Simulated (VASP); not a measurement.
# Gap, carriers and strain in CaS, part 7 of 8

Wanted: where the band edges of CaS lie, how heavy the carriers are and how strain moves the gap. The start is a cell from a database of measured crystal structures.

VASP 6.6.1, plane waves and PAW; the level of theory is named at each step.

So far, least gap on mesh and path (eV): step 3 (bands on a dense mesh, PBE) 2.35; step 5 (bands with spin-orbit coupling, PBE, spin-orbit coupling) 2.31; step 8 (bands on the mesh of the strain series, PBE) 2.35; step 10 (bands of the strained cell, strain hydrostatic -0.5 %, PBE) 2.31.

The database entry behind the starting cell differs from later determinations by our own check (0.1 to 0.3 % short, probably kX units), so it need not match the best structure at ambient conditions.

## Step 14: Bands of the strained cell, strain along x -0.5 %

Level of this step: PBE; plane waves and PAW (Ca_sv, S) (VASP).

The input, INCAR:

```
SYSTEM = CaS
PREC = Accurate
ENCUT = 400
EDIFF = 1E-06
NELM = 100
ISMEAR = 0
SIGMA = 0.02
LREAL = .FALSE.
ALGO = Normal
GGA = PE
NBANDS = 20
LORBIT = 11
LWAVE = .FALSE.
LCHARG = .FALSE.
KPAR = 4
ISIF = 2
```

The input, POSCAR:

```
CaS
1.0
    0.0000000000      2.8430000000      2.8430000000
    2.8287850000      0.0000000000      2.8430000000
    2.8287850000      2.8430000000      0.0000000000
Ca S
1 1
Direct
    0.0000000000      0.0000000000      0.0000000000
    0.5000000000      0.5000000000      0.5000000000
```

The input, KPOINTS:

```
Automatic mesh
0
Gamma
8 8 8
0 0 0
```

The input, KPOINTS_OPT:

```
Line mode
16
Line-mode
Reciprocal
  0.00000000   0.00000000   0.00000000 GAMMA
  0.50000000   0.00000000   0.50000000 X

  0.50000000   0.00000000   0.50000000 X
  0.75251888   0.25251888   0.50000000 Y

  0.75251888   0.25251888   0.50000000 Y
  0.75251888   0.37625944   0.37625944 S

  0.75251888   0.37625944   0.37625944 S
  0.00000000   0.00000000   0.00000000 GAMMA

  0.00000000   0.00000000   0.00000000 GAMMA
  0.00000000  -0.50000000  -0.50000000 Z

  0.00000000  -0.50000000  -0.50000000 Z
  0.24748112  -0.37625944  -0.37625944 S1

  0.24748112  -0.37625944  -0.37625944 S1
  0.50000000   0.00000000   0.00000000 N

  0.50000000   0.00000000   0.00000000 N
  0.50000000  -0.25000000   0.25000000 P

  0.50000000  -0.25000000   0.25000000 P
  0.24748112  -0.50000000  -0.25251888 Y1

  0.24748112  -0.50000000  -0.25251888 Y1
  0.00000000  -0.50000000  -0.50000000 Z

  0.50000000   0.00000000   0.50000000 X
  0.50000000  -0.25000000   0.25000000 P
```

Potentials, in the order of the species: Ca_sv and S (PBE family, release 64).

Command:

```
mpirun -np 4 vasp_std
```

Log:

```text
[... set-up lines as in an earlier step ...]
 entering main loop
       N       E                     dE             d eps       ncg     rms          rms(c)
DAV:   1     0.101195256845E+03    0.10120E+03   -0.62421E+03  2360   0.616E+02
DAV:   2    -0.638504382931E+01   -0.10758E+03   -0.10160E+03  2720   0.191E+02
DAV:   3    -0.104669270582E+02   -0.40819E+01   -0.40405E+01  2960   0.358E+01
DAV:   4    -0.106145636067E+02   -0.14764E+00   -0.14744E+00  3380   0.579E+00
[...]
DAV:  10    -0.103602902262E+02   -0.24437E-03   -0.17771E-04  3012   0.801E-02    0.217E-02
DAV:  11    -0.103603264310E+02   -0.36205E-04   -0.44605E-05  2644   0.384E-02    0.236E-02
DAV:  12    -0.103603269006E+02   -0.46960E-06   -0.29466E-06  2688   0.105E-02
   1 F= -.10360327E+02 E0= -.10360327E+02  d E =-.248264E-26
 Start KPOINTS_OPT (optional k-point list driver)
k-point batch [1-59\176]
       N       E                     dE             ncg
DAV:   1    -0.430153074996E+04   -0.28326E+05     2360
DAV:   2    -0.106499214611E+05   -0.63484E+04     2804
DAV:   3    -0.108786863489E+05   -0.22876E+03     2984
DAV:   4    -0.108865718215E+05   -0.78855E+01     3300
DAV:   5    -0.108866060519E+05   -0.34230E-01     2928
DAV:   6    -0.108866065266E+05   -0.47468E-03     3316
DAV:   7    -0.108866065283E+05   -0.17647E-05     2484
DAV:   8    -0.108866065285E+05   -0.13640E-06     1752
[...]
k-point batch [119-176\176]
       N       E                     dE             ncg
DAV:   1    -0.404924608059E+04   -0.34808E+05     2320
DAV:   2    -0.101430673118E+05   -0.60938E+04     2720
DAV:   3    -0.103664702890E+05   -0.22340E+03     2988
DAV:   4    -0.103742133025E+05   -0.77430E+01     3184
DAV:   5    -0.103742409780E+05   -0.27676E-01     2884
DAV:   6    -0.103742414015E+05   -0.42351E-03     3204
DAV:   7    -0.103742414031E+05   -0.16000E-05     2420
DAV:   8    -0.103742414032E+05   -0.13479E-06     1636
```

Run time: 11 s. Hardware: 4 MPI ranks of AMD EPYC 9R45, shared host; peak memory 0.69 GiB.

Parts of OUTCAR (step 14):

```text
  Total        0.4701805      0.3099824      0.3099824      0.0000000      0.0000000     -0.0000000
  in kB       16.4737139     10.8608537     10.8608537      0.0000000      0.0000000     -0.0000000
  external PRESSURE =      12.7318071 kB  Pullay stress =       0.0000000 kB

 POSITION                                       TOTAL-FORCE (eV/Angst)
 -----------------------------------------------------------------------------------
      0.00000      0.00000      0.00000         0.000000      0.000000     -0.000000
      2.82878      2.84300      2.84300         0.000000     -0.000000      0.000000
 -----------------------------------------------------------------------------------
    total drift:                                0.000000      0.000000      0.000000

  FREE ENERGIE OF THE ION-ELECTRON SYSTEM (eV)
  ---------------------------------------------------
  free  energy   TOTEN  =       -10.3603269006 eV

  energy  without entropy=      -10.3603269006  energy(sigma->0) =      -10.36032690

[... 1 part as in an earlier step ...]

[... 2 further parts left out ...]
[key lines of the parts left out:]
E-fermi :   2.9437
```

The electronic bands at the labelled points (eV, zero at the valence-band top; v1 is the highest filled band, c1 the lowest empty one):

| point | v3 | v2 | v1 | c1 | c2 | c3 | c4 |
| --- | --- | --- | --- | --- | --- | --- | --- |
| Γ | 0.00 | 0.00 | 0.00 | 4.15 | 4.15 | 4.18 | 4.20 |
| 0.53 of the way | -2.07 | -0.58 | -0.57 | 3.00 | 5.20 | 5.34 | 6.06 |
| X | -2.30 | -0.81 | -0.81 | 2.33 | 5.62 | 6.07 | 6.81 |
| 0.53 of the way | -2.16 | -1.26 | -1.25 | 3.26 | 5.88 | 6.25 | 6.62 |
| Y | -1.80 | -1.80 | -1.57 | 4.79 | 4.86 | 6.03 | 6.48 |
| 0.53 of the way | -2.00 | -1.83 | -1.23 | 3.95 | 5.77 | 6.22 | 6.54 |
| S | -2.05 | -1.88 | -1.04 | 3.64 | 6.33 | 6.46 | 6.47 |
| 0.47 of the way | -2.23 | -0.99 | -0.97 | 4.72 | 5.05 | 5.39 | 6.05 |
| Γ | 0.00 | 0.00 | 0.00 | 4.15 | 4.15 | 4.18 | 4.20 |
| 0.47 of the way | -1.89 | -0.51 | -0.51 | 3.19 | 5.11 | 5.12 | 5.77 |
| Z | -2.29 | -0.83 | -0.83 | 2.33 | 5.63 | 6.06 | 6.82 |
| 0.47 of the way | -2.23 | -1.16 | -0.89 | 2.69 | 5.86 | 6.38 | 6.72 |
| S1 | -2.05 | -1.88 | -1.04 | 3.64 | 6.33 | 6.46 | 6.47 |
| 0.47 of the way | -2.72 | -1.51 | -1.14 | 4.76 | 5.80 | 6.23 | 6.85 |
| N | -3.13 | -1.18 | -1.18 | 5.24 | 6.09 | 6.22 | 6.23 |
| 0.47 of the way | -2.72 | -1.49 | -1.18 | 5.03 | 5.40 | 6.43 | 6.79 |
| P | -1.80 | -1.80 | -1.59 | 4.86 | 4.86 | 6.02 | 6.45 |
| 0.53 of the way | -2.06 | -1.90 | -1.04 | 3.69 | 6.28 | 6.45 | 6.51 |
| Y1 | -1.80 | -1.80 | -1.57 | 4.79 | 4.86 | 6.03 | 6.48 |
| 0.53 of the way | -2.18 | -1.18 | -1.18 | 3.03 | 5.84 | 6.41 | 6.64 |
| Z | -2.29 | -0.83 | -0.83 | 2.33 | 5.63 | 6.06 | 6.82 |
| jump to X | -2.30 | -0.81 | -0.81 | 2.33 | 5.62 | 6.07 | 6.81 |
| 0.53 of the way | -2.16 | -1.27 | -1.25 | 3.26 | 5.85 | 6.30 | 6.62 |
| P | -1.80 | -1.80 | -1.59 | 4.86 | 4.86 | 6.02 | 6.45 |

Of the projections kept (Ca, S), the largest for each band there; the rest of the weight can lie on other orbitals:

```csv
point,v3,v2,v1,c1,c2,c3,c4
Γ,S 0.98,S 0.98,S 0.98,Ca 1.00,Ca 1.00,Ca 1.00,S 0.63
X,S 0.87,S 0.94,S 0.94,Ca 1.00,Ca 1.00,Ca 0.83,Ca 1.00
Y,S 0.87,S 0.87,S 0.86,Ca 0.84,Ca 0.84,Ca 1.00,Ca 0.94
S,S 0.86,S 0.86,S 0.88,Ca 0.87,Ca 0.90,Ca 1.00,Ca 0.96
Γ,S 0.98,S 0.98,S 0.98,Ca 1.00,Ca 1.00,Ca 1.00,S 0.63
Z,S 0.87,S 0.94,S 0.94,Ca 1.00,Ca 1.00,Ca 0.83,Ca 1.00
```

The electronic bands as a text plot (rows in eV, shown from -3.1 to 8.3 only; labels by their first letter):

```
    8.1 |   +      +   ++++         +        +++ +   + +  +
    7.6 |     +       + ++        +      ++++   +     +        +
    7.1 |      +  +    +  ++         +     +    ++         +
    6.7 |  +  +++++++++    +        +++++++++  ++++++++++++++++++
    6.2 |    + ++++++++++ + +    + + +++ ++++++++ ++++++++ +++ ++
    5.7 | + ++++++++    ++++        +++++  ++  ++    + +  ++++++
    5.2 |  ++++      +   ++++++ + +++       ++++++  +   ++      +
    4.7 |+++        +   + +++++++++        +      ++     +
    4.3 |+           + +    +++++                   +   +       +
    3.8 | ++       +  +          +        +          +++  +
    3.3 |   +                     +      +                     +
    2.8 |    +    +                ++   +                  +  +
    2.4 |     ++++                   +++                    ++
    1.9 |
    1.4 |
    0.9 |
    0.5 |
    0.0 |**                  *****
   -0.5 | *****             *** * ***
   -1.0 |      ****   ******     *   *************    **   ****
   -1.5 |  *       ***   *  *     *     *  *** *******  ***    **
   -1.9 |   *      ******  *       *     **       *********    **
   -2.4 |    ******     ***         *****  *     **        ****
   -2.9 |                                   *****
         Γ      X   Y  S       Γ       Z S    N    P     Y  Z|X P
```

The path shows an indirect gap of 2.33 eV (valence top at Γ, conduction bottom at Z). The least direct gap is 3.14 eV.

## Step 15: Strained cell, atoms relaxed, strain along x 0.5 %

Changes to INCAR since step 14:

```diff
@@ -10,3 +10,3 @@
 GGA = PE
-NBANDS = 20
+NBANDS = 14
 LORBIT = 11
@@ -15,2 +15,5 @@
 KPAR = 4
+IBRION = 2
+NSW = 30
 ISIF = 2
+EDIFFG = -0.003
```

The input, POSCAR:

```
CaS
1.0
    0.0000000000      2.8430000000      2.8430000000
    2.8572150000      0.0000000000      2.8430000000
    2.8572150000      2.8430000000      0.0000000000
Ca S
1 1
Direct
    0.0000000000      0.0000000000      0.0000000000
    0.5000000000      0.5000000000      0.5000000000
```

KPOINTS is that of step 14.

Command:

```
mpirun -np 4 vasp_std
```

Log:

```text
[... set-up lines as in an earlier step ...]
 entering main loop
       N       E                     dE             d eps       ncg     rms          rms(c)
DAV:   1     0.942404446017E+02    0.94240E+02   -0.68615E+03  1660   0.892E+02
DAV:   2    -0.638131960489E+01   -0.10062E+03   -0.95943E+02  2044   0.237E+02
DAV:   3    -0.104258063514E+02   -0.40445E+01   -0.40127E+01  2252   0.464E+01
DAV:   4    -0.106175787711E+02   -0.19177E+00   -0.19162E+00  2336   0.880E+00
[...]
DAV:  10    -0.103631992671E+02   -0.24998E-03   -0.34852E-04  2254   0.136E-01    0.277E-02
DAV:  11    -0.103632398321E+02   -0.40565E-04   -0.81964E-05  1784   0.792E-02    0.195E-02
DAV:  12    -0.103632392981E+02    0.53402E-06   -0.42758E-06  2254   0.145E-02
   1 F= -.10363239E+02 E0= -.10363239E+02  d E =-.103632E+02
[...]
reached required accuracy - stopping structural energy minimisation
```

Wall time 3.6 s (4 MPI ranks); peak memory 0.55 GiB.

From OUTCAR (step 15):

```text
  Total        0.0943131      0.2448371      0.2448371      0.0000000      0.0000000      0.0000000
  in kB        3.2715678      8.4930016      8.4930016      0.0000000      0.0000000      0.0000000
  external PRESSURE =       6.7525237 kB  Pullay stress =       0.0000000 kB

 POSITION                                       TOTAL-FORCE (eV/Angst)
 -----------------------------------------------------------------------------------
      0.00000      0.00000      0.00000         0.000000      0.000000      0.000000
      2.85722      2.84300      2.84300         0.000000      0.000000     -0.000000
 -----------------------------------------------------------------------------------
    total drift:                                0.000000      0.000000      0.000000

  FREE ENERGIE OF THE ION-ELECTRON SYSTEM (eV)
  ---------------------------------------------------
  free  energy   TOTEN  =       -10.3632392981 eV

  energy  without entropy=      -10.3632392981  energy(sigma->0) =      -10.36323930

[... 2 parts as in an earlier step ...]

[... 2 further parts left out ...]
[key lines of the parts left out:]
E-fermi :   2.9449
```

The forces vanish from the start, and no atom moves.

## Step 16: Bands of the strained cell, strain along x 0.5 %

Changes to INCAR since step 15:

```diff
@@ -10,3 +10,3 @@
 GGA = PE
-NBANDS = 14
+NBANDS = 20
 LORBIT = 11
@@ -15,5 +15,2 @@
 KPAR = 4
-IBRION = 2
-NSW = 30
 ISIF = 2
-EDIFFG = -0.003
```

POSCAR is that of step 15.

KPOINTS is that of step 15.

The input, KPOINTS_OPT:

```
Line mode
16
Line-mode
Reciprocal
  0.00000000   0.00000000   0.00000000 GAMMA
 -0.50000000  -0.50000000   0.00000000 X

 -0.50000000  -0.50000000   0.00000000 X
 -0.74751863  -0.50000000  -0.24751863 Y

 -0.74751863  -0.50000000  -0.24751863 Y
 -0.74751863  -0.37375931  -0.37375931 S

 -0.74751863  -0.37375931  -0.37375931 S
  0.00000000   0.00000000   0.00000000 GAMMA

  0.00000000   0.00000000   0.00000000 GAMMA
  0.00000000   0.50000000   0.50000000 Z

  0.00000000   0.50000000   0.50000000 Z
 -0.25248137   0.37375931   0.37375931 S1

 -0.25248137   0.37375931   0.37375931 S1
 -0.50000000   0.00000000   0.00000000 N

 -0.50000000   0.00000000   0.00000000 N
 -0.50000000  -0.25000000   0.25000000 P

 -0.50000000  -0.25000000   0.25000000 P
 -0.25248137   0.24751863   0.50000000 Y1

 -0.25248137   0.24751863   0.50000000 Y1
  0.00000000   0.50000000   0.50000000 Z

 -0.50000000  -0.50000000   0.00000000 X
 -0.50000000  -0.25000000   0.25000000 P
```

Command:

```
mpirun -np 4 vasp_std
```

Log:

```text
[... set-up lines as in an earlier step ...]
 entering main loop
       N       E                     dE             d eps       ncg     rms          rms(c)
DAV:   1     0.101791757215E+03    0.10179E+03   -0.62076E+03  2360   0.613E+02
DAV:   2    -0.617155614558E+01   -0.10796E+03   -0.10171E+03  2740   0.191E+02
DAV:   3    -0.104494355999E+02   -0.42779E+01   -0.42301E+01  2996   0.362E+01
DAV:   4    -0.106193529717E+02   -0.16992E+00   -0.16971E+00  3356   0.606E+00
[...]
DAV:  10    -0.103632011702E+02   -0.25217E-03   -0.18237E-04  2984   0.809E-02    0.213E-02
DAV:  11    -0.103632388488E+02   -0.37679E-04   -0.46542E-05  2664   0.387E-02    0.233E-02
DAV:  12    -0.103632394141E+02   -0.56525E-06   -0.31798E-06  2668   0.109E-02
   1 F= -.10363239E+02 E0= -.10363239E+02  d E =-.147122E-73
 Start KPOINTS_OPT (optional k-point list driver)
k-point batch [1-59\176]
       N       E                     dE             ncg
DAV:   1    -0.448344475952E+04   -0.28790E+05     2368
DAV:   2    -0.107264846991E+05   -0.62430E+04     2728
DAV:   3    -0.109539405328E+05   -0.22746E+03     3080
DAV:   4    -0.109628415303E+05   -0.89010E+01     3288
DAV:   5    -0.109628827443E+05   -0.41214E-01     2972
DAV:   6    -0.109628832944E+05   -0.55015E-03     3304
DAV:   7    -0.109628832967E+05   -0.22393E-05     2576
DAV:   8    -0.109628832968E+05   -0.13987E-06     1780
[...]
k-point batch [119-176\176]
       N       E                     dE             ncg
DAV:   1    -0.426426328087E+04   -0.34059E+05     2320
DAV:   2    -0.102113063643E+05   -0.59470E+04     2768
DAV:   3    -0.104263431603E+05   -0.21504E+03     2964
DAV:   4    -0.104337328995E+05   -0.73897E+01     3212
DAV:   5    -0.104337749966E+05   -0.42097E-01     2856
DAV:   6    -0.104337759894E+05   -0.99277E-03     3240
DAV:   7    -0.104337760110E+05   -0.21656E-04     2440
DAV:   8    -0.104337760124E+05   -0.13559E-05     1596
DAV:   9    -0.104337760125E+05   -0.10924E-06     1428
```

Wall time 11 s (4 MPI ranks); peak memory 0.69 GiB; 42 s of CPU time.

From OUTCAR (step 16):

```text
  Total        0.0909348      0.2414598      0.2414598      0.0000000      0.0000000      0.0000000
  in kB        3.1543812      8.3758462      8.3758462      0.0000000      0.0000000      0.0000000
  external PRESSURE =       6.6353579 kB  Pullay stress =       0.0000000 kB

 POSITION                                       TOTAL-FORCE (eV/Angst)
 -----------------------------------------------------------------------------------
      0.00000      0.00000      0.00000         0.000000      0.000000     -0.000000
      2.85722      2.84300      2.84300         0.000000     -0.000000      0.000000
 -----------------------------------------------------------------------------------
    total drift:                                0.000000      0.000000      0.000000

  FREE ENERGIE OF THE ION-ELECTRON SYSTEM (eV)
  ---------------------------------------------------
  free  energy   TOTEN  =       -10.3632394141 eV

  energy  without entropy=      -10.3632394141  energy(sigma->0) =      -10.36323941

[... 2 parts as in an earlier step ...]

[... 1 further part left out ...]
[key lines of the parts left out:]
E-fermi :   2.9814
```

Electronic bands along the path, in eV, zero at the valence-band top; v1 is the highest filled band, c1 the lowest empty one:

```csv
point,v3,v2,v1,c1,c2,c3,c4
Γ,0.00,0.00,0.00,4.14,4.14,4.17,4.17
0.53 of the way,-2.05,-0.58,-0.57,3.02,5.19,5.28,6.04
X,-2.27,-0.82,-0.81,2.35,5.61,6.01,6.77
0.47 of the way,-2.17,-1.17,-1.16,3.06,5.79,6.40,6.59
Y,-1.78,-1.78,-1.56,4.80,4.87,5.99,6.42
0.47 of the way,-1.97,-1.82,-1.26,4.11,5.62,6.14,6.47
S,-2.04,-1.88,-1.02,3.71,6.30,6.41,6.43
0.47 of the way,-2.21,-0.98,-0.95,4.72,5.06,5.29,6.00
Γ,0.00,0.00,0.00,4.14,4.14,4.17,4.17
0.47 of the way,-1.85,-0.48,-0.48,3.19,5.11,5.12,5.73
Z,-2.29,-0.80,-0.80,2.36,5.59,6.02,6.77
0.47 of the way,-2.23,-1.14,-0.86,2.73,5.83,6.36,6.68
S1,-2.04,-1.88,-1.02,3.71,6.30,6.41,6.43
0.47 of the way,-2.70,-1.49,-1.12,4.79,5.78,6.20,6.76
N,-3.09,-1.16,-1.16,5.22,6.06,6.19,6.20
0.47 of the way,-2.68,-1.46,-1.16,4.98,5.36,6.42,6.77
P,-1.78,-1.78,-1.54,4.80,4.80,6.01,6.44
0.47 of the way,-2.03,-1.86,-1.03,3.67,6.25,6.42,6.47
Y1,-1.78,-1.78,-1.56,4.80,4.87,5.99,6.42
0.53 of the way,-2.18,-1.17,-1.15,3.09,5.81,6.38,6.59
Z,-2.29,-0.80,-0.80,2.36,5.59,6.02,6.77
jump to X,-2.27,-0.82,-0.81,2.35,5.61,6.01,6.77
0.53 of the way,-2.13,-1.24,-1.23,3.24,5.86,6.22,6.59
P,-1.78,-1.78,-1.54,4.80,4.80,6.01,6.44
```

Of the projections kept (Ca, S), the largest for each band there; the rest of the weight can lie on other orbitals:

```csv
point,v3,v2,v1,c1,c2,c3,c4
Γ,S 0.98,S 0.98,S 0.98,Ca 1.00,S 0.63,Ca 1.00,Ca 1.00
X,S 0.87,S 0.94,S 0.94,Ca 1.00,Ca 1.00,Ca 0.83,Ca 1.00
Y,S 0.87,S 0.87,S 0.86,Ca 0.84,Ca 0.84,Ca 1.00,Ca 0.94
S,S 0.87,S 0.86,S 0.88,Ca 0.88,Ca 0.89,Ca 0.96,Ca 1.00
Γ,S 0.98,S 0.98,S 0.98,Ca 1.00,S 0.63,Ca 1.00,Ca 1.00
Z,S 0.87,S 0.94,S 0.94,Ca 1.00,Ca 1.00,Ca 0.83,Ca 0.94
```

The electronic bands as a text plot (rows in eV, shown from -3.1 to 8.4 only; labels by their first letter):

```
    8.1 |   +      +    +++         +        +++ +   +    +
    7.6 |     +       ++ +                +++  ++     ++       +
    7.2 |      +  +     +  +      +  +   + +    ++
    6.7 |  +  ++++++++++  ++        +++++++++   +++++++++++++++++
    6.2 |    + ++++ +++++ + +    + + ++++++++++++ ++++++++  +++++
    5.7 | + + ++++++    ++ +        +++++  +++ ++    + +  ++++++
    5.3 |  ++++      +   +++ +  + +++        +++++  +   ++      +
    4.8 |+++        +   + +++++++++        ++    +++     +
    4.3 |++          +      +++++                   +   +       +
    3.8 | +        +  ++        ++        +          +++  +
    3.3 |  ++                     +      +                     +
    2.9 |    +    +                ++   +                  +  +
    2.4 |     ++++                   +++                    ++
    1.9 |
    1.4 |
    1.0 |
    0.5 |
    0.0 |**                  *****
   -0.5 | ****              *** * ***
   -0.9 |     *****   ******     *   *************    **   ****
   -1.4 |  *       ***   *  *     *     *  *** *******  ***    **
   -1.9 |   *      ******  *       *     **       *********    **
   -2.4 |    ******     ***         ***** **     **        ****
   -2.9 |                                   *****
         Γ      X   Y  S       Γ       Z S    N    P     Y  Z|X P
```

The path shows an indirect gap of 2.35 eV (valence top at Γ, conduction bottom at X). The least direct gap is 3.15 eV.

## Step 17: Deformation of the gap

This step: gap under strain, PBE; plane waves and PAW (VASP 6.6.1).

The slopes are differences of the gaps above.

Derived from the runs above.

Linear strain along the axis, or along all three; slopes differ where strain splits an edge or moves it to another point. Gap under strain:

```csv
strain,gap at -0.5 % (eV),gap unstrained (eV),gap at +0.5 % (eV),slope under compression (eV per unit strain),slope under tension (eV per unit strain)
hydrostatic,2.31,2.345,2.379,7.04,6.68
along x,2.329,2.345,2.354,3.28,1.82
```

(Continued in part 8 of 8.)

[Lines on the potential files, build, host, timing and source positions are cut from VASP's logs without a mark.]

[Logs are printed without paths, hosts, clocks, repeated set-up lines and the standing remarks that a program may print on its own settings, such as how far it seeks lower states.]

[Hosts, paths, dates, database ids (printed as entryN), source tags and the programs' standing remarks are cut or masked in the printed files.]

[In band tables of VASP the shares of atoms and orbitals are scaled to a sum of 1 inside the atoms' spheres.]
